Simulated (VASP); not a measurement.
# La3Ga (Pm-3m) in VASP: further runs

The runs below take La3Ga through single point, with r2SCAN.

Everything below comes from runs of VASP 6.6.1. Logs are shortened: lines on timing, memory, paths and dates and some standing lists are left out, and cuts for length are marked.

**1. The cell of the first run**

Symmetry: Pm-3m, No. 221, cubic system. The conventional cell has a = 4.796 Å, b = 4.796 Å, c = 4.796 Å, α = 90.00°, β = 90.00°, γ = 90.00°. Within 4.5 Å of La (site symmetry 4/mmm) lie 8 La at 3.39 Å and 4 Ga at 3.39 Å. Ga (site symmetry m-3m) has 12 La at 3.39 Å within 4.5 Å.

**2. Single point, r2SCAN**

File POSCAR:

```
La3Ga
1.0
    4.7955271914      0.0000000000      0.0000000000
    0.0000000000      4.7955271914      0.0000000000
    0.0000000000      0.0000000000      4.7955271914
La Ga
3 1
Direct
    0.0000000000      0.5000000000      0.5000000000
    0.5000000000      0.5000000000      0.0000000000
    0.5000000000      0.0000000000      0.5000000000
    0.0000000000      0.0000000000      0.0000000000
```

File INCAR.step1:

```
SYSTEM = La3Ga
  ALGO = Normal
  EDIFF = 1E-4
  ENCUT = 520
  GGA = PE
  ISMEAR = -1
  LASPH = .TRUE.
  LCHARG = .FALSE.
  LREAL = .FALSE.
  LWAVE = .TRUE.
  NBANDS = 31
  NELM = 80
  PREC = Accurate
  SIGMA = 0.15
```

File INCAR.step2:

```
SYSTEM = La3Ga
  ALGO = Normal
  EDIFF = 1E-6
  ENCUT = 520
  ISIF = 2
  ISMEAR = -1
  ISTART = 1
  LASPH = .TRUE.
  LCHARG = .FALSE.
  LMIXTAU = .TRUE.
  LREAL = .FALSE.
  LWAVE = .FALSE.
  METAGGA = R2SCAN
  NBANDS = 31
  NELM = 80
  PREC = Accurate
  SIGMA = 0.15
```

File KPOINTS:

```
k-points
0
G
  5 5 5
  0 0 0
```

Potentials or basis: VASP PAW PBE potentials, release 64 (La, Ga_d).

Run with:

```console
cat potpaw_PBE.64/La/POTCAR potpaw_PBE.64/Ga_d/POTCAR > POTCAR
cp INCAR.step1 INCAR
mpirun -np 1 vasp_std > vasp.out
cp INCAR.step2 INCAR
mpirun -np 1 vasp_std > vasp.out
```

OUTCAR:

```text
SYSTEM = La3Ga
   EDIFF = 1E-6
   ENCUT = 520
   ISIF = 2
   ISMEAR = -1
   ISTART = 1
   LASPH = .TRUE.
   LREAL = .FALSE.
   METAGGA = R2SCAN
   NELM = 80
   PREC = Accurate

 ion  position               nearest neighbor table
   1  0.000  0.500  0.500-   2 3.39   3 3.39   2 3.39   3 3.39   2 3.39   3 3.39   2 3.39   3 3.39

   2  0.500  0.500  0.000-   1 3.39   3 3.39   1 3.39   3 3.39   3 3.39   3 3.39   1 3.39   1 3.39

   3  0.500  0.000  0.500-   1 3.39   2 3.39   2 3.39   1 3.39   2 3.39   2 3.39   1 3.39   1 3.39

   4  0.000  0.000  0.000-

  LATTYP: Found a simple cubic cell.
 ALAT       =     4.7955271914

  Lattice vectors:

 A1 = (   4.7955271914,   0.0000000000,   0.0000000000)
 A2 = (   0.0000000000,   4.7955271914,   0.0000000000)
 A3 = (   0.0000000000,   0.0000000000,   4.7955271914)

Analysis of symmetry for initial positions (statically):
=====================================================================
 Subroutine PRICEL returns:
 Original cell was already a primitive cell.

 Routine SETGRP: Setting up the symmetry group for a
 simple cubic supercell.

 Subroutine GETGRP returns: Found 48 space group operations
 (whereof 48 operations were pure point group operations)
 out of a pool of 48 trial point group operations.

The static configuration has the point symmetry O_h .

Analysis of symmetry for dynamics (positions and initial velocities):
=====================================================================
 Subroutine PRICEL returns:
 Original cell was already a primitive cell.

 Routine SETGRP: Setting up the symmetry group for a
 simple cubic supercell.

 Subroutine GETGRP returns: Found 48 space group operations
 (whereof 48 operations were pure point group operations)
 out of a pool of 48 trial point group operations.

The dynamic configuration has the point symmetry O_h .

 Subroutine INISYM returns: Found 48 space group operations
 (whereof 48 operations are pure point group operations),
 and found     1 'primitive' translations

----------------------------------------------------------------------------------------

                                     Primitive cell

  volume of cell :     110.2831

  direct lattice vectors                    reciprocal lattice vectors
     4.795527191  0.000000000  0.000000000     0.208527647  0.000000000  0.000000000
     0.000000000  4.795527191  0.000000000     0.000000000  0.208527647  0.000000000
     0.000000000  0.000000000  4.795527191     0.000000000  0.000000000  0.208527647

  length of vectors
     4.795527191  4.795527191  4.795527191     0.208527647  0.208527647  0.208527647

  position of ions in fractional coordinates (direct lattice)
     0.000000000  0.500000000  0.500000000
     0.500000000  0.500000000  0.000000000
     0.500000000  0.000000000  0.500000000
     0.000000000  0.000000000  0.000000000

  ion indices of the primitive-cell ions
   primitive index   ion index
                 1           1
                 2           2
                 3           3
                 4           4

----------------------------------------------------------------------------------------

 KPOINTS: k-points

Automatic generation of k-mesh.
 Grid dimensions read from file:
 generate k-points for:    5    5    5

 Generating k-lattice:

  Cartesian coordinates                     Fractional coordinates (reciprocal lattice)
     0.041705529  0.000000000  0.000000000     0.200000000  0.000000000  0.000000000
     0.000000000  0.041705529  0.000000000     0.000000000  0.200000000  0.000000000
     0.000000000  0.000000000  0.041705529     0.000000000  0.000000000  0.200000000

  Length of vectors
     0.041705529  0.041705529  0.041705529

  Shift w.r.t. Gamma in fractional coordinates (k-lattice)
     0.000000000  0.000000000  0.000000000

 Subroutine IBZKPT returns following result:
 ===========================================

 Found     10 irreducible k-points:

 Following reciprocal coordinates:
            Coordinates               Weight
  0.000000  0.000000  0.000000      1.000000
  0.200000  0.000000  0.000000      6.000000
  0.400000  0.000000  0.000000      6.000000
  0.200000  0.200000  0.000000     12.000000
  0.400000  0.200000  0.000000     24.000000
  0.400000  0.400000  0.000000     12.000000
  0.200000  0.200000  0.200000      8.000000
  0.400000  0.200000  0.200000     24.000000
  0.400000  0.400000  0.200000     24.000000
  0.400000  0.400000  0.400000      8.000000
   k-points           NKPTS =     10   k-points in BZ     NKDIM =     10   number of bands    NBANDS=     31
   number of dos      NEDOS =    301   number of ions     NIONS =      4
   total plane-waves  NPLWV =  46656
   dimension x,y,z NGX =    36 NGY =   36 NGZ =   36
   dimension x,y,z NGXF=    72 NGYF=   72 NGZF=   72
   ions per type =               3   1
   NGX,Y,Z   is equivalent  to a cutoff of  12.48, 12.48, 12.48 a.u.
[... 65 lines left out ...]

 k-point     1 :       0.0000    0.0000    0.0000
  band No.  band energies     occupation
      1     -24.8901      2.00000
      2     -24.2653      2.00000
      3     -24.2653      2.00000
      4      -9.0105      2.00000
      5      -9.0105      2.00000
      6      -9.0105      2.00000
[... 23 lines left out ...]
     30      11.5502      0.00000
     31      11.5507      0.00000

 k-point     2 :       0.2000    0.0000    0.0000
  band No.  band energies     occupation
      1     -24.8401      2.00000
      2     -24.3201      2.00000
      3     -24.2640      2.00000
      4      -8.9144      2.00000
      5      -8.9144      2.00000
      6      -8.8630      2.00000
[... 23 lines left out ...]
     30      11.5585      0.00000
     31      11.5608      0.00000

 k-point     3 :       0.4000    0.0000    0.0000
  band No.  band energies     occupation
      1     -24.7222      2.00000
      2     -24.4457      2.00000
      3     -24.2620      2.00000
      4      -8.7082      2.00000
      5      -8.7082      2.00000
      6      -8.4427      2.00000
[... 23 lines left out ...]
     30      11.3253      0.00000
     31      11.3255      0.00000

 k-point     4 :       0.2000    0.2000    0.0000
  band No.  band energies     occupation
      1     -24.7933      2.00000
      2     -24.3393      2.00000
      3     -24.2934      2.00000
      4      -9.0058      2.00000
      5      -8.8143      2.00000
      6      -8.5744      2.00000
[... 23 lines left out ...]
     30      11.3328      0.00000
     31      11.5998      0.00000

 k-point     5 :       0.4000    0.2000    0.0000
  band No.  band energies     occupation
      1     -24.6815      2.00000
      2     -24.4449      2.00000
      3     -24.3026      2.00000
      4      -8.8818      2.00000
      5      -8.5937      2.00000
      6      -8.4165      2.00000
[... 23 lines left out ...]
     30      11.3312      0.00000
     31      11.4278      0.00000

 k-point     6 :       0.4000    0.4000    0.0000
  band No.  band energies     occupation
      1     -24.5797      2.00000
      2     -24.4553      2.00000
      3     -24.3925      2.00000
      4      -8.9773      2.00000
      5      -8.7552      2.00000
      6      -8.3079      2.00000
[... 23 lines left out ...]
     30      11.3988      0.00000
     31      11.4237      0.00000

 k-point     7 :       0.2000    0.2000    0.2000
  band No.  band energies     occupation
      1     -24.7504      2.00000
      2     -24.3379      2.00000
      3     -24.3379      2.00000
      4      -9.1577      2.00000
      5      -8.5262      2.00000
      6      -8.5262      2.00000
[... 23 lines left out ...]
     30      11.2531      0.00000
     31      11.3549      0.00000

 k-point     8 :       0.4000    0.2000    0.2000
  band No.  band energies     occupation
      1     -24.6468      2.00000
      2     -24.4439      2.00000
      3     -24.3354      2.00000
      4      -9.1518      2.00000
      5      -8.4918      2.00000
      6      -8.4253      2.00000
[... 23 lines left out ...]
     30      11.3202      0.00000
     31      11.4609      0.00000

 k-point     9 :       0.4000    0.4000    0.2000
  band No.  band energies     occupation
      1     -24.5601      2.00000
      2     -24.4534      2.00000
      3     -24.4081      2.00000
      4      -9.3350      2.00000
      5      -8.7632      2.00000
      6      -8.4336      2.00000
[... 23 lines left out ...]
     30      11.3420      0.00000
     31      11.4515      0.00000

 k-point    10 :       0.4000    0.4000    0.4000
  band No.  band energies     occupation
      1     -24.5115      2.00000
      2     -24.4503      2.00000
      3     -24.4503      2.00000
      4      -9.6655      2.00000
      5      -8.7583      2.00000
      6      -8.7326      2.00000
[... 23 lines left out ...]
     30      11.3748      0.00000
     31      11.3762      0.00000

------------------------ aborting loop because EDIFF is reached ----------------------------------------

  FORCE on cell =-STRESS in cart. coord.  units (eV):
  Direction    XX          YY          ZZ          XY          YZ          ZX
  --------------------------------------------------------------------------------------
  -------------------------------------------------------------------------------------
  Total        2.9007229      2.9007229      2.9007229      0.0000000      0.0000000     -0.0000000
  in kB       42.1412825     42.1412825     42.1412825      0.0000000      0.0000000     -0.0000000
  external PRESSURE =      42.1412825 kB  Pullay stress =       0.0000000 kB

 VOLUME and BASIS-vectors are now :
 -----------------------------------------------------------------------------
  energy-cutoff  :      520.00
  volume of cell :      110.28
      direct lattice vectors                 reciprocal lattice vectors
     4.795527191  0.000000000  0.000000000     0.208527647  0.000000000  0.000000000
     0.000000000  4.795527191  0.000000000     0.000000000  0.208527647  0.000000000
     0.000000000  0.000000000  4.795527191     0.000000000  0.000000000  0.208527647

 POSITION                                       TOTAL-FORCE (eV/Angst)
 -----------------------------------------------------------------------------------
      0.00000      2.39776      2.39776         0.000000      0.000000      0.000000
      2.39776      2.39776      0.00000         0.000000      0.000000      0.000000
      2.39776      0.00000      2.39776         0.000000      0.000000      0.000000
      0.00000      0.00000      0.00000         0.000000      0.000000      0.000000
 -----------------------------------------------------------------------------------
    total drift:                                0.000000      0.000000     -0.000000

  FREE ENERGIE OF THE ION-ELECTRON SYSTEM (eV)
  ---------------------------------------------------
  free  energy   TOTEN  =      -101.9542087785 eV

  energy  without entropy=     -101.6575818949  energy(sigma->0) =     -101.80589534
```

It took 96 s on 1 thread of Intel Xeon 6975P-C (Granite Rapids), shared host; peak memory 0.23 GiB.

Results:

```yaml
Free_energy: -101.9542 eV
Pressure: 4.2 GPa
Band_gap_on_the_k_mesh: zero (bands 23 and 24 overlap by 1.37 eV)
```

Caveat: the cell stands under pressure; the PAW data sets were made with another functional, which shifts forces and pressure a little; spin-orbit coupling is left out, which moves the levels of the heavy elements.

**3. Single point, r2SCAN**

This run uses another cell than the first one, of 28.37 Å³/atom.

File POSCAR:

```
La3Ga
1.0
    4.8414201923      0.0000000000      0.0000000000
    0.0000000000      4.8414201923      0.0000000000
    0.0000000000      0.0000000000      4.8414201923
La Ga
3 1
Direct
    0.0000000000      0.5000000000      0.5000000000
    0.5000000000      0.5000000000      0.0000000000
    0.5000000000      0.0000000000      0.5000000000
    0.0000000000      0.0000000000      0.0000000000
```

File INCAR.step1:

```
ALGO     = Normal         # electronic algorithm
EDIFF    = 1E-4           # SCF threshold, eV
ENCUT    = 520            # plane-wave cutoff, eV
GGA      = PE             # functional
ISMEAR   = -1             # smearing method
LASPH    = True           # aspherical terms in the spheres
LCHARG   = False          # write CHGCAR
LREAL    = False          # projectors in reciprocal space
LWAVE    = True           # write WAVECAR
NBANDS   = 31             # bands
NELM     = 100            # most SCF steps
PREC     = Accurate       # precision mode
SIGMA    = 0.15           # smearing width, eV
```

File INCAR.step2:

```
ALGO     = Normal         # electronic algorithm
EDIFF    = 1E-6           # SCF threshold, eV
ENCUT    = 520            # plane-wave cutoff, eV
ISIF     = 2              # what is computed and relaxed
ISMEAR   = -1             # smearing method
ISTART   = 1            
LASPH    = True           # aspherical terms in the spheres
LCHARG   = False          # write CHGCAR
LMIXTAU  = True         
LREAL    = False          # projectors in reciprocal space
LWAVE    = False          # write WAVECAR
METAGGA  = R2SCAN         # meta-GGA
NBANDS   = 31             # bands
NELM     = 100            # most SCF steps
PREC     = Accurate       # precision mode
SIGMA    = 0.15           # smearing width, eV
```

File KPOINTS:

```
k-points
0
Gamma
  5 5 5
```

Potentials or basis: VASP PAW PBE potentials, release 64 (La, Ga_d).

Run with:

```console
cat potpaw_PBE.64/La/POTCAR potpaw_PBE.64/Ga_d/POTCAR > POTCAR
cp INCAR.step1 INCAR
mpirun -np 1 vasp_std > vasp.out
cp INCAR.step2 INCAR
mpirun -np 1 vasp_std > vasp.out
```

Wall time 1.9 min (1 thread of Intel Xeon 6975P-C (Granite Rapids), shared host); peak memory 0.24 GiB.

The run converged. Its results:

| Item | Value |
| --- | --- |
| Free energy | -102.0247 eV |
| Pressure | 2.8 GPa |
| Band gap on the k mesh | zero (bands 23 and 24 overlap by 1.32 eV) |

Levels at points of the mesh, in eV from the Fermi level:
```csv
k point,band 19,band 20,band 21,band 22,band 23,band 24,band 25,band 26,band 27,band 28
"(0.00, 0.00, 0.00)",-3.15,-1.18,-1.18,-1.18,-1.06,-1.06,0.83,0.83,0.83,1.81
```

Caveat: the PAW data sets were made with another functional, which shifts forces and pressure a little; spin-orbit coupling is left out, which moves the levels of the heavy elements.

**4. Single point, r2SCAN**

This run uses another cell than the first one, of 29.17 Å³/atom.

File POSCAR:

```
La3Ga
1.0
    4.8864592456      0.0000000000      0.0000000000
    0.0000000000      4.8864592456      0.0000000000
    0.0000000000      0.0000000000      4.8864592456
La Ga
3 1
Direct
    0.0000000000      0.5000000000      0.5000000000
    0.5000000000      0.5000000000      0.0000000000
    0.5000000000      0.0000000000      0.5000000000
    0.0000000000      0.0000000000      0.0000000000
```

File INCAR.step1:

```
SYSTEM = La3Ga
  PREC = Accurate
  ENCUT = 520
  ISMEAR = -1
  SIGMA = 0.15
  LREAL = .False.
  LASPH = .True.
  NELM = 60
  NBANDS = 31
  GGA = PE
  ALGO = Normal
  EDIFF = 1E-4
  LWAVE = .True.
  LCHARG = .False.
```

File INCAR.step2:

```
SYSTEM = La3Ga
  PREC = Accurate
  ENCUT = 520
  EDIFF = 1E-6
  ISMEAR = -1
  SIGMA = 0.15
  LREAL = .False.
  LASPH = .True.
  NELM = 60
  ALGO = Normal
  ISIF = 2
  LWAVE = .False.
  LCHARG = .True.
  METAGGA = R2SCAN
  LMIXTAU = .True.
  LELF = .True.
  LVHAR = .True.
  NBANDS = 31
  ISTART = 1
```

File KPOINTS:

```
regular mesh
0
Gamma
  5 5 5
  0 0 0
```

Run with:

```console
cat potpaw_PBE.64/La/POTCAR potpaw_PBE.64/Ga_d/POTCAR > POTCAR
cp INCAR.step1 INCAR
mpirun -np 1 vasp_std > vasp.out
cp INCAR.step2 INCAR
mpirun -np 1 vasp_std > vasp.out
```

Run time: 88 s. Hardware: 1 thread of Intel Xeon 6975P-C (Granite Rapids), shared host; peak memory 0.23 GiB.

Results (log left out):

* Free energy: -102.0666 eV
* Pressure: 1.4 GPa
* Band gap on the k mesh: zero (bands 23 and 24 overlap by 1.27 eV)

Levels at points of the mesh, in eV from the Fermi level:
```csv
k point,band 21,band 22,band 23,band 24,band 25,band 26
"(0.00, 0.00, 0.00)",-1.12,-1.12,-1.01,-1.01,0.82,0.82
```

Caveat: the PAW data sets were made with another functional, which shifts forces and pressure a little; spin-orbit coupling is left out, which moves the levels of the heavy elements.

**5. Single point, r2SCAN**

This run uses another cell than the first one, of 29.97 Å³/atom.

File POSCAR:

```
La3Ga
1.0
    4.9306830000      0.0000000000      0.0000000000
    0.0000000000      4.9306830000      0.0000000000
    0.0000000000      0.0000000000      4.9306830000
La Ga
3 1
Direct
    0.0000000000      0.5000000000      0.5000000000
    0.5000000000      0.5000000000      0.0000000000
    0.5000000000      0.0000000000      0.5000000000
    0.0000000000      0.0000000000      0.0000000000
```

File INCAR.step1:

```
SYSTEM = La3Ga
ALGO = Normal
EDIFF = 1E-4
ENCUT = 520
GGA = PE
ISMEAR = -1
LASPH = .True.
LCHARG = .False.
LREAL = .False.
LWAVE = .True.
NBANDS = 31
NELM = 60
PREC = Accurate
SIGMA = 0.15
```

File INCAR.step2:

```
SYSTEM = La3Ga
ALGO = Normal
EDIFF = 1E-6
ENCUT = 520
ISIF = 2
ISMEAR = -1
ISTART = 1
LASPH = .True.
LCHARG = .True.
LELF = .True.
LMIXTAU = .True.
LREAL = .False.
LVHAR = .True.
LWAVE = .False.
METAGGA = R2SCAN
NBANDS = 31
NELM = 60
PREC = Accurate
SIGMA = 0.15
```

File KPOINTS:

```
k-points
0
Gamma
  5 5 5
  0 0 0
```

Run with:

```console
cat potpaw_PBE.64/La/POTCAR potpaw_PBE.64/Ga_d/POTCAR > POTCAR
cp INCAR.step1 INCAR
mpirun -np 1 vasp_std > vasp.out
cp INCAR.step2 INCAR
mpirun -np 1 vasp_std > vasp.out
```

It took 2 min on 1 thread of Intel Xeon 6975P-C (Granite Rapids), shared host; peak memory 0.28 GiB.

The run converged. Its results:

```
Free energy            : -102.0846 eV
Pressure               : 0.1 GPa
Band gap on the k mesh : zero (bands 23 and 24 overlap by 1.23 eV)
```

Levels at points of the mesh, in eV from the Fermi level:
```
           k point  band 19  band 20  band 21  band 22  band 23  band 24  band 25  band 26  band 27  band 28
(0.00, 0.00, 0.00)    -3.04    -1.06    -1.06    -1.06    -0.96    -0.96     0.80     0.80     0.80     1.77
```

Caveat: the PAW data sets were made with another functional, which shifts forces and pressure a little; spin-orbit coupling is left out, which moves the levels of the heavy elements.

**6. The runs side by side**

| cell | gap on the mesh (eV) | pressure (GPa) |
| --- | --- | --- |
| a = 4.796 Å, 4 atoms | none | 4.2 |
| a = 4.841 Å, 4 atoms | none | 2.8 |
| a = 4.886 Å, 4 atoms | none | 1.4 |
| a = 4.931 Å, 4 atoms | none | 0.1 |

Alike in all rows: task single point; level r2SCAN; potentials or basis VASP PAW PBE potentials, release 64 (La, Ga_d); no spin polarisation; k mesh 5 × 5 × 5; cutoff (eV) 520; smearing fermi-dirac 0.15 eV.

Caveats: the PAW data sets were made with another functional, which shifts forces and pressure a little; spin-orbit coupling is left out, which moves the levels of the heavy elements; the cell stands under pressure (at least some runs).

Absolute energies hang on the potentials; compare differences alone.
